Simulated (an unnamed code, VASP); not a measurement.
**Cross-check of PmTe between VASP and the unnamed code**

Wanted: the spread between two codes on one cell, functional and k mesh. The cell is invented: As first built, before any earlier steps moved the atoms (in the runner's words): it takes the PmS structure with some of its atoms replaced by other elements, volume scaled by an estimate. It may not be a known or stable phase. The cell is taken from a series of VASP runs on this material, whose earlier steps may have relaxed, scaled or displaced it; both programs get it as it stands.

Main program and level: unnamed code; plane waves, with VASP 6.6.1 beside it; band structure at PBE, band structure at PBEsol and band structure at r2SCAN.

In doubt: a part-filled 4f shell, where there is one, can sit in one of many states, so energies may not be the lowest and differences between runs may mislead; derivatives with an open 4f shell can jump between states, which bears on forces and vibrations.

### 1. Starting point

The structure is cubic, space group Fm-3m (No. 225). The conventional cell has a = 6.455 Å, b = 6.455 Å, c = 6.455 Å, α = 90.00°, β = 90.00°, γ = 90.00°. Nearest to Pm lie 6 Te at 3.23 Å. Nearest to Te lie 6 Pm at 3.23 Å. As first built, before any earlier steps moved the atoms (in the runner's words): sites of the PmS structure (space group 225) filled with other elements, volume scaled by an estimate. Farther neighbours and most contacts between anions are not listed.

Coordinates:

```cif
data_structure
_symmetry_space_group_name_H-M 'P 1'
_symmetry_Int_Tables_number 1
_cell_length_a 4.5644
_cell_length_b 4.5644
_cell_length_c 4.5644
_cell_angle_alpha 60.000
_cell_angle_beta 60.000
_cell_angle_gamma 60.000
_cell_volume 67.24
loop_
_atom_site_label
_atom_site_type_symbol
_atom_site_fract_x
_atom_site_fract_y
_atom_site_fract_z
_atom_site_occupancy
Pm1 Pm 0.00000 0.00000 0.00000 1
Te2 Te 0.50000 0.50000 0.50000 1
```

### 2. VASP: band structure, PBE

With cell and atoms fixed, the geometry can't cause a difference; cores, projectors, grids and the points listed under the comparison can.

Lines of VASP's logs that name or quote its potential files are left out.

INCAR reads:

```
SYSTEM = PmTe
PREC = Accurate
ENCUT = 450
EDIFF = 1E-06
NELM = 100
ISMEAR = 0
SIGMA = 0.02
LREAL = .FALSE.
ALGO = Normal
GGA = PE
ISPIN = 2
MAGMOM = 4 0
LMAXMIX = 6
LORBIT = 11
LWAVE = .FALSE.
LCHARG = .FALSE.
KPAR = 4
```

POSCAR reads:

```
PmTe
1.0
    0.0000000000      3.2275217430      3.2275217430
    3.2275217430      0.0000000000      3.2275217430
    3.2275217430      3.2275217430      0.0000000000
Pm Te
1 1
Direct
    0.0000000000      0.0000000000      0.0000000000
    0.5000000000      0.5000000000      0.5000000000
```

KPOINTS reads:

```
Automatic mesh
0
Gamma
4 4 4
0 0 0
```

KPOINTS_OPT reads:

```
Line mode
16
Line-mode
Reciprocal
  0.00000000   0.00000000   0.00000000 GAMMA
  0.50000000   0.00000000   0.50000000 X

  0.50000000   0.00000000   0.50000000 X
  0.50000000   0.25000000   0.75000000 W

  0.50000000   0.25000000   0.75000000 W
  0.37500000   0.37500000   0.75000000 K

  0.37500000   0.37500000   0.75000000 K
  0.00000000   0.00000000   0.00000000 GAMMA

  0.00000000   0.00000000   0.00000000 GAMMA
  0.50000000   0.50000000   0.50000000 L

  0.50000000   0.50000000   0.50000000 L
  0.62500000   0.25000000   0.62500000 U

  0.62500000   0.25000000   0.62500000 U
  0.50000000   0.25000000   0.75000000 W

  0.50000000   0.25000000   0.75000000 W
  0.50000000   0.50000000   0.50000000 L

  0.50000000   0.50000000   0.50000000 L
  0.37500000   0.37500000   0.75000000 K

  0.62500000   0.25000000   0.62500000 U
  0.50000000   0.00000000   0.50000000 X
```

Potentials, in the order of the species: Pm and Te (PBE family, release 64).

On the command line:

```bash
mpirun -np 4 vasp_std
```

Numbers of over 12 decimals in the logs are rounded to 6 here.

What it wrote:

```text
[banner, memory and clock lines left out]
running    4 mpi-ranks, on    1 nodes
 distrk:  each k-point on    1 cores,    4 groups
 distr:  one band on    1 cores,    1 groups

 POSCAR found type information on POSCAR PmTe
 POSCAR found :  2 types and       2 ions
 LDA part: xc-table for (Slater+PW92), standard interpolation
 POSCAR, INCAR and KPOINTS ok, starting setup
 FFT: planning ... GRIDC
 FFT: planning ... GRID_SOFT
 FFT: planning ... GRID
 WAVECAR not read
 entering main loop
       N       E                     dE             d eps       ncg     rms          rms(c)
DAV:   1     0.163696016184E+03    0.16370E+03   -0.76562E+03   512   0.149E+03
DAV:   2     0.708388002242E+01   -0.15661E+03   -0.14990E+03   656   0.252E+02
DAV:   3    -0.117195989333E+02   -0.18803E+02   -0.18638E+02   784   0.111E+02
DAV:   4    -0.123760470182E+02   -0.65645E+00   -0.64425E+00   832   0.201E+01
DAV:   5    -0.124131490645E+02   -0.37102E-01   -0.37080E-01   744   0.346E+00    0.280E+01
DAV:   6    -0.149885601478E+02   -0.25754E+01   -0.51743E+00   728   0.268E+01    0.140E+01
DAV:   7    -0.142938517924E+02    0.69471E+00   -0.75590E+00   760   0.285E+01    0.139E+01
DAV:   8    -0.140060401553E+02    0.28781E+00   -0.42692E+00   800   0.168E+01    0.714E+00
DAV:   9    -0.139893097035E+02    0.16730E-01   -0.67151E-01   800   0.799E+00    0.251E+00
DAV:  10    -0.140031820265E+02   -0.13872E-01   -0.18107E-01   824   0.420E+00    0.629E-01
DAV:  11    -0.140062801365E+02   -0.30981E-02   -0.27474E-02   800   0.133E+00    0.361E-01
DAV:  12    -0.140072249637E+02   -0.94483E-03   -0.30685E-03   824   0.569E-01    0.182E-01
DAV:  13    -0.140070710713E+02    0.15389E-03   -0.30196E-04   752   0.159E-01    0.109E-01
DAV:  14    -0.140070934064E+02   -0.22335E-04   -0.85656E-04   784   0.187E-01    0.550E-02
DAV:  15    -0.140071352098E+02   -0.41803E-04   -0.64347E-05   768   0.899E-02    0.302E-02
DAV:  16    -0.140071370209E+02   -0.18111E-05   -0.40756E-05   784   0.360E-02    0.130E-02
DAV:  17    -0.140071386590E+02   -0.16381E-05   -0.49686E-06   632   0.283E-02    0.556E-03
DAV:  18    -0.140071370236E+02    0.16353E-05   -0.45677E-07   464   0.798E-03    0.265E-03
DAV:  19    -0.140071361567E+02    0.86695E-06   -0.19624E-07   448   0.606E-03
   1 F= -.14007136E+02 E0= -.14005242E+02  d E =-.378825E-02  mag=     4.9063
 Start KPOINTS_OPT (optional k-point list driver)
k-point batch [1-8\160]
       N       E                     dE             ncg
DAV:   1     0.714792681833E+03   -0.32819E+02      512
DAV:   2    -0.544009870366E+03   -0.12588E+04      648
DAV:   3    -0.695880390029E+03   -0.15187E+03      832
DAV:   4    -0.703063470650E+03   -0.71831E+01      808
DAV:   5    -0.703513650845E+03   -0.45018E+00      784
DAV:   6    -0.703548627563E+03   -0.34977E-01      800
DAV:   7    -0.703549703658E+03   -0.10761E-02      768
DAV:   8    -0.703549779755E+03   -0.76097E-04      800
DAV:   9    -0.703549783008E+03   -0.32526E-05      696
DAV:  10    -0.703549783118E+03   -0.11057E-06      496
[...]
k-point batch [153-160\160]
       N       E                     dE             ncg
DAV:   1     0.550503563833E+03   -0.43270E+04      512
DAV:   2    -0.591764572119E+03   -0.11423E+04      712
DAV:   3    -0.727603523314E+03   -0.13584E+03      712
DAV:   4    -0.734102397224E+03   -0.64989E+01      840
DAV:   5    -0.734404655978E+03   -0.30226E+00      728
DAV:   6    -0.734450262619E+03   -0.45607E-01      848
DAV:   7    -0.734466233403E+03   -0.15971E-01      712
DAV:   8    -0.734468621252E+03   -0.23878E-02      816
DAV:   9    -0.734469653182E+03   -0.10319E-02      432
DAV:  10    -0.734469704428E+03   -0.51246E-04      408
DAV:  11    -0.734469713053E+03   -0.86256E-05      368
DAV:  12    -0.734469713496E+03   -0.44296E-06      400
```

Hardware: 4 MPI ranks of Intel Xeon 6975P-C (Granite Rapids), shared host.

Parts of OUTCAR (step 2):

```text
ion  position               nearest neighbor table
   1  0.000  0.000  0.000-   2 3.23   2 3.23   2 3.23   2 3.23   2 3.23   2 3.23
   2  0.500  0.500  0.500-   1 3.23   1 3.23   1 3.23   1 3.23   1 3.23   1 3.23

  LATTYP: Found a face centered cubic cell.
 ALAT       =     6.4550434860

 Subroutine GETGRP returns: Found 48 space group operations
 (whereof 48 operations were pure point group operations)

The static configuration has the point symmetry O_h .

 Found      8 irreducible k-points:

   k-points           NKPTS =      8   k-points in BZ     NKDIM =      8   number of bands    NBANDS=     16

   dimension x,y,z NGX =    32 NGY =   32 NGZ =   32
   dimension x,y,z NGXF=    64 NGYF=   64 NGZF=   64

   ENCUT  =  450.0 eV  33.07 Ry    5.75 a.u.   7.89  7.89  7.89*2*pi/ulx,y,z

   NELECT =      21.0000    total number of electrons

 k-points in reciprocal lattice and weights: Automatic mesh
   0.00000000  0.00000000  0.00000000       0.016
   0.25000000  0.00000000  0.00000000       0.125
   0.50000000  0.00000000  0.00000000       0.062
   0.25000000  0.25000000  0.00000000       0.094
   0.50000000  0.25000000  0.00000000       0.375
  -0.25000000  0.25000000  0.00000000       0.188
   0.50000000  0.50000000  0.00000000       0.047
  -0.25000000  0.50000000  0.25000000       0.094

 average (electrostatic) potential at core
       1 -75.7619       2 -88.1230

 E-fermi :   6.5519

 spin component 1
 k-point     1 :       0.0000    0.0000    0.0000
  band No.  band energies     occupation
    ...
      8       4.5817      1.00000
      9       6.3266      1.00000
     10       6.3266      1.00000
     11       6.3266      1.00000
     12       6.5504      0.54294
     13       7.0059      0.00000
     14       7.0059      0.00000
     15       7.0059      0.00000
     16       7.1315      0.00000

 k-point     2 :       0.2500    0.0000    0.0000
  band No.  band energies     occupation
    ...
      8       3.7890      1.00000
      9       6.2507      1.00000
     10       6.2507      1.00000
     11       6.3292      1.00000
     12       6.4137      1.00000
     13       6.6022      0.00019
     14       6.6022      0.00019
     15       6.6570      0.00000
     16       7.7276      0.00000

 k-point     3 :       0.5000    0.0000    0.0000
  band No.  band energies     occupation
    ...
     10       6.2160      1.00000
     11       6.3317      1.00000
     12       6.4155      1.00000
     13       6.5423      0.75138
     14       6.5424      0.75136
     15       6.6766      0.00000
     16       9.0246      0.00000

 k-point     4 :       0.2500    0.2500    0.0000
  band No.  band energies     occupation
    ...
      8       4.1427      1.00000
      9       6.0878      1.00000
     10       6.2726      1.00000
     11       6.3017      1.00000
     12       6.3017      1.00000
     13       6.5565      0.37248
     14       6.7136      0.00000
     15       6.7136      0.00000
     16       6.7417      0.00000

 k-point     5 :       0.5000    0.2500    0.0000
  band No.  band energies     occupation
    ...
      9       6.1632      1.00000
     10       6.2316      1.00000
     11       6.3306      1.00000
     12       6.4211      1.00000
     13       6.5137      0.99657
     14       6.5768      0.03961
     15       6.6835      0.00000
     16       7.2758      0.00000

 k-point     6 :      -0.2500    0.2500    0.0000
  band No.  band energies     occupation
    ...
     10       6.2333      1.00000
     11       6.3262      1.00000
     12       6.4370      1.00000
     13       6.5356      0.87606
     14       6.5517      0.50808
     15       6.6804      0.00000
     16       8.4470      0.00000

  Total       -0.0352187     -0.0352187     -0.0352187     -0.0000000      0.0000000      0.0000000
  in kB       -0.8391628     -0.8391628     -0.8391628     -0.0000000      0.0000000      0.0000000
  external PRESSURE =      -0.8391628 kB  Pullay stress =       0.0000000 kB

  energy-cutoff  :      450.00
  volume of cell :       67.24
      direct lattice vectors                 reciprocal lattice vectors
     0.000000000  3.227521743  3.227521743    -0.154917624  0.154917624  0.154917624
     3.227521743  0.000000000  3.227521743     0.154917624 -0.154917624  0.154917624
     3.227521743  3.227521743  0.000000000     0.154917624  0.154917624 -0.154917624

 POSITION                                       TOTAL-FORCE (eV/Angst)
 -----------------------------------------------------------------------------------
      0.00000      0.00000      0.00000         0.000000      0.000000     -0.000000
      3.22752      3.22752      3.22752        -0.000000     -0.000000      0.000000
 -----------------------------------------------------------------------------------
    total drift:                                0.000000     -0.000000     -0.000000

  FREE ENERGIE OF THE ION-ELECTRON SYSTEM (eV)
  ---------------------------------------------------
  free  energy   TOTEN  =       -14.0071361567 eV

  energy  without entropy=      -14.0033479026  energy(sigma->0) =      -14.00524203

 total charge
# of ion       s       p       d       f       tot
--------------------------------------------------
    1        1.998   5.546   0.345   4.530  12.419
    2        1.338   2.135   0.021   0.000   3.493
--------------------------------------------------
tot          3.336   7.681   0.366   4.530  15.913

 magnetization (x)
# of ion       s       p       d       f       tot
--------------------------------------------------
    1       -0.018   0.003   0.083   4.495   4.564
    2       -0.007  -0.066   0.012   0.000  -0.062
--------------------------------------------------
tot         -0.025  -0.063   0.095   4.495   4.502

[... 6 further parts left out ...]
```

The cell holds one magnetic atom, so no antiferromagnetic order fits into it. The k-mesh is coarse for a metal. Without U or exact exchange, f electrons of an open shell come out too delocalised. LASPH is off, so gradient terms of the non-spherical density inside the spheres are left out; for open d or f shells this can shift gaps and moments.

[end of part 1 of 3]

[Lines on the potential files, build, host, timing and source positions are cut from VASP's logs without a mark.]

[Logs are printed without paths, hosts, clocks, repeated set-up lines and the standing remarks that a program may print on its own settings, such as how far it seeks lower states.]

[Hosts, paths, dates, database ids (printed as entryN), source tags and the programs' standing remarks are cut or masked in the printed files.]
